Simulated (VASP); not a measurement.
# GW on GaP, part 2 of 3

Wanted: how far GW moves the Kohn-Sham levels of GaP. The cell is of the wurtzite type, one of the forms listed for this formula. The start is a computed cell from the Materials Project.

VASP 6.6.1, plane waves and PAW; the level of theory is named at each step.

So far, gap on the k-mesh (eV): step 3 (empty bands, k-mesh 3×3×2) 1.15.

### 4. G0W0, k-mesh 3×3×2

This step: G0W0 on LDA; plane waves and PAW (Ga_d_GW, P_GW) (VASP 6.6.1).

One pass of GW corrects the levels to first order, with G and W from the starting orbitals.

File INCAR:

```
SYSTEM = GaP
PREC = Accurate
ENCUT = 430
ISMEAR = 0
SIGMA = 0.01
LREAL = .FALSE.
GGA = CA
NBANDS = 184
ALGO = EVGW0
NELMGW = 1
ENCUTGW = 100
NOMEGA = 48
PRECFOCK = Fast
NBANDSGW = 32
LWAVE = .FALSE.
LCHARG = .FALSE.
```

File POSCAR:

```
GaP
1.0
    3.8417188846      0.0000000000      0.0000000000
   -1.9208594423      3.3270261483      0.0000000000
    0.0000000000      0.0000000000      6.3329327300
Ga P
2 2
Direct
    0.6666666700      0.3333333300      0.5000544900
    0.3333333300      0.6666666700      0.0000544900
    0.6666666700      0.3333333300      0.8739455100
    0.3333333300      0.6666666700      0.3739455100
```

File KPOINTS:

```
Automatic mesh
0
Gamma
3 3 2
0 0 0
```

The projector-augmented-wave data sets are Ga_d_GW and P_GW (LDA family, release 64).

Launch:

```console
mpirun -np 8 vasp_std
```

Log:

```text
[banner, memory and clock lines left out]
running    8 mpi-ranks, on    1 nodes
 distrk:  each k-point on    8 cores,    1 groups
 distr:  one band on    1 cores,    8 groups

 POSCAR found type information on POSCAR GaP
 POSCAR found :  2 types and       4 ions
 [... a notice as in an earlier step ...]

|                                                                             |
|           W    W    AA    RRRRR   N    N  II  N    N   GGGG   !!!           |
|           W    W   A  A   R    R  NN   N  II  NN   N  G    G  !!!           |
|           W    W  A    A  R    R  N N  N  II  N N  N  G       !!!           |
|           W WW W  AAAAAA  RRRRR   N  N N  II  N  N N  G  GGG   !            |
|           WW  WW  A    A  R   R   N   NN  II  N   NN  G    G                |
|           W    W  A    A  R    R  N    N  II  N    N   GGGG   !!!           |
|                                                                             |
|     The default for ENCUTGWSOFT is different in this version of VASP.       |
|     please manually set ENCUTGWSOFT =100 in the INCAR file.                 |
|                                                                             |

 LDA part: xc-table for (Slater(with rela. corr.)+CA(PZ))
 , standard interpolation
 found WAVECAR, reading the header
 POSCAR, INCAR and KPOINTS ok, starting setup
 FFT: planning ... GRIDC
 FFT: planning ... GRID_SOFT
 FFT: planning ... GRID
 reading WAVECAR
 the WAVECAR file was read successfully
 initial charge from wavefunction
 available memory per node:     91.39 GB, setting MAXMEM to     93587

 The Fermi energy was updated, please check that it is located mid-gap
 values below the HOMO (VB) or above the LUMO (CB) will cause erroneous energies
 E-fermi :   4.9106

 calculate exact exchange contribution
 the WAVEDER file was read successfully
energies w=
    0.000    0.000    0.484    0.000    0.966    0.000    1.443    0.000
    1.916    0.000    2.381    0.000    2.839    0.000    3.288    0.000
    3.729    0.000    4.162    0.000    4.587    0.000    5.005    0.000
    5.417    0.000    5.824    0.000    6.228    0.000    6.630    0.000
    7.031    0.000    7.433    0.000    7.839    0.000    8.249    0.000
    8.667    0.000    9.094    0.000    9.533    0.000    9.987    0.000
   10.459    0.000   10.954    0.000   11.475    0.000   12.027    0.000
   12.618    0.000   13.254    0.000   13.944    0.000   14.700    0.000
   15.535    0.000   16.467    0.000   17.520    0.000   18.721    0.000
   20.112    0.000   21.746    0.000   23.698    0.000   26.078    0.000
   29.047    0.000   32.859    0.000   37.933    0.000   45.014    0.000
   55.565    0.000   72.915    0.000  106.611    0.000  199.704    0.000
 responsefunction array rank=     192
 LDA part: xc-table for (Slater(with rela. corr.)+CA(PZ))
 , standard interpolation

 min. memory requirement per mpi rank    108.5 MB, per node    867.9 MB

 allocating   6 responsefunctions rank=   192
 shmem allocating  48 responsefunctions rank=   192
 response function shared by NCSHMEM nodes    1
 Doing            6  frequencies on each core in blocks of           48
NQ=   1    0.0000    0.0000    0.0000,
|.........|.........|.........|.........|.........|.........|.........|.........
 performed        178000 updates of chi_q(r,r)
 total number of BLAS operations         48.80 Gflops
NQ=   2    0.3333    0.0000    0.0000,
|.........|.........|.........|.........|.........|.........|.........|.........
 performed        497000 updates of chi_q(r,r)
 total number of BLAS operations        133.47 Gflops
NQ=   3    0.3333    0.3333    0.0000,
|.........|.........|.........|.........|.........|.........|.........|.........
 performed        722000 updates of chi_q(r,r)
 total number of BLAS operations        197.86 Gflops
NQ=   4    0.0000    0.0000    0.5000,
|.........|.........|.........|.........|.........|.........|.........|.........
 performed        900000 updates of chi_q(r,r)
 total number of BLAS operations        243.04 Gflops
NQ=   5    0.3333    0.0000    0.5000,
|.........|.........|.........|.........|.........|.........|.........|.........
 performed       1219000 updates of chi_q(r,r)
 total number of BLAS operations        325.86 Gflops
NQ=   6    0.3333    0.3333    0.5000,
|.........|.........|.........|.........|.........|.........|.........|.........
 performed       1444000 updates of chi_q(r,r)
 total number of BLAS operations        388.23 Gflops
 resolving degeneracies of screened two electron integrals

 calculate QP shifts <psi_nk| G(iteration)W_0 |psi_nk>: iteration 1
 entering main loop
```

Elapsed: 46 s, on 8 MPI ranks of AMD EPYC 7R43, shared host; peak memory 1.1 GiB.

Parts of OUTCAR (step 4):

```text
 Found      6 irreducible k-points:

   k-points           NKPTS =      6   k-points in BZ     NKDIM =     18   number of bands    NBANDS=    184

   NELECT =      36.0000    total number of electrons

 E-fermi :   4.9106

 QP shifts <psi_nk| G(iteration)W_0 |psi_nk>: iteration 1
 for sc-GW calculations column KS-energies equals QP-energies in previous step
 and V_xc(KS)=  KS-energies - (<T + V_ion + V_H > + <T+V_H+V_ion>^1  + <V_x>^1)
 k-point   1 :       0.0000    0.0000    0.0000
  band No.  KS-energies  QP-energies   sigma(KS)   V_xc(KS)     V^pw_x(r,r')   Z            occupation Imag(sigma)
    ...
     15       3.0685       2.7336     -12.7095     -12.2624     -14.7233       0.7489       2.0000       0.0934
     16       4.1361       3.9367     -12.9555     -12.6925     -14.2866       0.7583       2.0000       0.0735
     17       4.3349       4.0662     -13.1767     -12.8215     -14.7955       0.7566       2.0000       0.0798
     18       4.3349       4.0662     -13.1767     -12.8215     -14.7955       0.7566       2.0000       0.0798
     19       5.4862       6.0642     -10.4259     -11.1815      -6.2631       0.7649       0.0000      -0.0864
     20       5.9653       6.6911     -11.1280     -12.0803      -6.8923       0.7622       0.0000      -0.0853
     21       7.8279       8.2879     -10.1039     -10.7075      -5.7431       0.7622       0.0000      -0.1058
     22       7.8279       8.2879     -10.1039     -10.7075      -5.7431       0.7622       0.0000      -0.1058
    ...

 k-point   2 :       0.3333    0.0000    0.0000
  band No.  KS-energies  QP-energies   sigma(KS)   V_xc(KS)     V^pw_x(r,r')   Z            occupation Imag(sigma)
    ...
     15       0.0177      -0.2661     -12.1348     -11.7473     -14.8132       0.7323       2.0000       0.1803
     16       1.8251       1.4631     -12.1665     -11.6762     -14.4604       0.7383       2.0000       0.1121
     17       2.6356       2.3915     -12.0581     -11.7339     -13.6468       0.7528       2.0000       0.0810
     18       3.3588       3.0569     -12.7684     -12.3672     -14.5949       0.7524       2.0000       0.0884
     19       5.8947       6.2835      -9.7551     -10.2603      -5.6987       0.7696       0.0000      -0.0892
     20       7.2019       7.7906     -10.5869     -11.3635      -6.2064       0.7582       0.0000      -0.0993
     21       8.2548       8.6060      -9.9475     -10.4110      -5.5142       0.7576       0.0000      -0.1167
     22       8.8856       9.3200     -10.1159     -10.6900      -5.5465       0.7566       0.0000      -0.1293
    ...

 k-point   3 :       0.3333    0.3333    0.0000
  band No.  KS-energies  QP-energies   sigma(KS)   V_xc(KS)     V^pw_x(r,r')   Z            occupation Imag(sigma)
    ...
     15      -0.4524      -0.8434     -11.0140     -10.4780     -13.7427       0.7295       2.0000       0.2039
     16       1.1388       0.8163     -11.6851     -11.2482     -13.8904       0.7382       2.0000       0.1229
     17       1.1388       0.8163     -11.6851     -11.2482     -13.8904       0.7382       2.0000       0.1229
     18       1.3945       1.0358     -11.8044     -11.3202     -13.9509       0.7409       2.0000       0.1186
     19       6.3384       6.5456      -8.8720      -9.1384      -4.8896       0.7778       0.0000      -0.0916
     20       9.2112       9.8962     -11.2697     -12.1972      -6.3250       0.7386       0.0000      -0.1572
     21       9.2112       9.8962     -11.2697     -12.1972      -6.3250       0.7386       0.0000      -0.1572
     22      10.9700      11.2622      -9.8776     -10.2631      -5.1772       0.7578       0.0000      -0.1815
    ...

[... 8 parts as in an earlier step ...]

[... 3 further parts left out ...]
```

Numbers from this step:

```yaml
quasiparticle_gap_on_the_mesh: 1.998 eV
smallest_direct_quasiparticle_gap_on_the_mesh: 1.998 eV
gap_of_the_starting_orbitals_on_the_mesh: 1.151 eV
```

GW takes the gap from 1.151 to 1.998 eV. Spin-orbit coupling is left out. The value holds for 184 bands, ENCUTGW = 100 eV and this mesh, and isn't shown to be converged in them.

### 5. Ground state, k-mesh 6×6×4

This step: LDA; plane waves and PAW (Ga_d_GW, P_GW) (VASP 6.6.1).

The orbitals come from a self-consistent LDA run. A small SIGMA keeps every occupation at zero or full.

File INCAR:

```
SYSTEM = GaP
PREC = Accurate
ENCUT = 430
EDIFF = 1E-08
NELM = 100
ISMEAR = 0
SIGMA = 0.01
LREAL = .FALSE.
ALGO = Normal
GGA = CA
NBANDS = 24
LORBIT = 11
LWAVE = .TRUE.
LCHARG = .FALSE.
KPAR = 8
```

POSCAR is that of step 4.

File KPOINTS:

```
Automatic mesh
0
Gamma
6 6 4
0 0 0
```

Launch:

```console
mpirun -np 8 vasp_std
```

Log:

```text
[banner, memory and clock lines left out]
running    8 mpi-ranks, on    1 nodes
[...]
[... a notice as in an earlier step ...]

 LDA part: xc-table for (Slater(with rela. corr.)+CA(PZ))
 , standard interpolation
 POSCAR, INCAR and KPOINTS ok, starting setup
[...]
entering main loop
       N       E                     dE             d eps       ncg     rms          rms(c)
DAV:   1     0.319047763614E+03    0.31905E+03   -0.16651E+04  1008   0.172E+03
DAV:   2     0.128203619018E+02   -0.30623E+03   -0.30005E+03  1160   0.449E+02
DAV:   3    -0.198069269710E+02   -0.32627E+02   -0.32256E+02  1312   0.204E+02
DAV:   4    -0.214059652374E+02   -0.15990E+01   -0.15979E+01  1488   0.474E+01
[...]
DAV:  12    -0.208183136547E+02   -0.18669E-06   -0.88559E-07  1712   0.778E-03    0.687E-04
DAV:  13    -0.208183136421E+02    0.12657E-07   -0.14512E-07  1496   0.481E-03    0.303E-04
DAV:  14    -0.208183136415E+02    0.58481E-09   -0.12101E-08   944   0.117E-03
   1 F= -.20818314E+02 E0= -.20818314E+02  d E =-.730609E-17
 writing wavefunctions
```

It took 12 s on 8 MPI ranks; peak memory 1.2 GiB.

OUTCAR, selected parts (step 5):

```text
  Total       -1.3675425     -1.3675425     -1.4344633      0.0000000     -0.0000000      0.0000000
  in kB      -27.0685345    -27.0685345    -28.3931357      0.0000000     -0.0000000      0.0000000
  external PRESSURE =     -27.5100682 kB  Pullay stress =       0.0000000 kB

 POSITION                                       TOTAL-FORCE (eV/Angst)
 -----------------------------------------------------------------------------------
      1.92086      1.10901      3.16681         0.000000     -0.000000     -0.005292
     -0.00000      2.21802      0.00035        -0.000000      0.000000     -0.005292
      1.92086      1.10901      5.53464        -0.000000      0.000000      0.005292
     -0.00000      2.21802      2.36817         0.000000      0.000000      0.005292
 -----------------------------------------------------------------------------------
    total drift:                               -0.000011      0.000007     -0.000121

  FREE ENERGIE OF THE ION-ELECTRON SYSTEM (eV)
  ---------------------------------------------------
  free  energy   TOTEN  =       -20.8183136415 eV

  energy  without entropy=      -20.8183136415  energy(sigma->0) =      -20.81831364

[... 1 part as in an earlier step ...]

[... 2 further parts left out ...]
[key lines of the parts left out:]
E-fermi :   4.3244
```

Numbers from this step:

| Item | Value |
| --- | --- |
| free energy (TOTEN) | -20.82 eV |
| Fermi energy | 4.324 eV |
| pressure | -2.751 GPa |
| gap on the k-mesh | 1.208 eV |
| least direct gap on the k-mesh | 1.208 eV |

The cell has a gap of 1.21 eV on this mesh and a pressure of -2.8 GPa, which holds the misfit of the given cell and coordinates with this functional, and any error of cutoff, mesh and data sets. Spin-orbit coupling is left out, which can shift or reorder these edges.

### 6. Empty bands, k-mesh 6×6×4

The empty bands are made again, for the run that follows.

File INCAR:

```
SYSTEM = GaP
PREC = Accurate
ENCUT = 430
ISMEAR = 0
SIGMA = 0.01
LREAL = .FALSE.
GGA = CA
NBANDS = 184
ALGO = Exact
NELM = 1
LWAVE = .TRUE.
LCHARG = .FALSE.
LOPTICS = .TRUE.
NEDOS = 1000
CSHIFT = 0.1
```

POSCAR is that of step 5.

KPOINTS is that of step 5.

Launch:

```console
mpirun -np 8 vasp_std
```

Log:

```text
[... set-up lines as in an earlier step ...]
 entering main loop
       N       E                     dE             d eps       ncg     rms          rms(c)
DIA:   1    -0.208183136432E+02   -0.20818E+02    0.00000E+00     0   0.000E+00
   1 F= -.20818314E+02 E0= -.20818314E+02  d E =-.342942E-12
 writing wavefunctions
 optical routines
 imaginary and real dielectric function
 recalculating local potential from charge density
 direction            1
 direction            2
 direction            3
```

Run time: 50 s. Hardware: 8 MPI ranks; peak memory 2.3 GiB.

OUTCAR, selected parts (step 6):

```text
  Total       -1.3596525     -1.3596525     -1.4261732      0.0000000      0.0000000      0.0000000
  in kB      -26.9123630    -26.9123630    -28.2290440      0.0000000      0.0000000      0.0000000
  external PRESSURE =     -27.3512567 kB  Pullay stress =       0.0000000 kB

 POSITION                                       TOTAL-FORCE (eV/Angst)
 -----------------------------------------------------------------------------------
      1.92086      1.10901      3.16681         0.000000      0.000000     -0.005344
     -0.00000      2.21802      0.00035        -0.000000      0.000000     -0.005344
      1.92086      1.10901      5.53464        -0.000000      0.000000      0.005344
     -0.00000      2.21802      2.36817         0.000000     -0.000000      0.005344
 -----------------------------------------------------------------------------------
    total drift:                               -0.000011      0.000007     -0.000091

  FREE ENERGIE OF THE ION-ELECTRON SYSTEM (eV)
  ---------------------------------------------------
  free  energy   TOTEN  =       -20.8183136432 eV

  energy  without entropy=      -20.8183136432  energy(sigma->0) =      -20.81831364

[... 1 part as in an earlier step ...]

[... 2 further parts left out ...]
[key lines of the parts left out:]
E-fermi :   4.3135
```

(Part 2 of 3 ends here.)

[Lines on the potential files, build, host, timing and source positions are cut from VASP's logs without a mark.]

[Logs are printed without paths, hosts, clocks, repeated set-up lines and the standing remarks that a program may print on its own settings, such as how far it seeks lower states.]

[Hosts, paths, dates, database ids (printed as entryN), source tags and the programs' standing remarks are cut or masked in the printed files.]

[Pressures printed for these runs are not shown converged in the cutoff: they can be off by several GPa and have the wrong sign.]

[In band tables of VASP the shares of atoms and orbitals are scaled to a sum of 1 inside the atoms' spheres.]
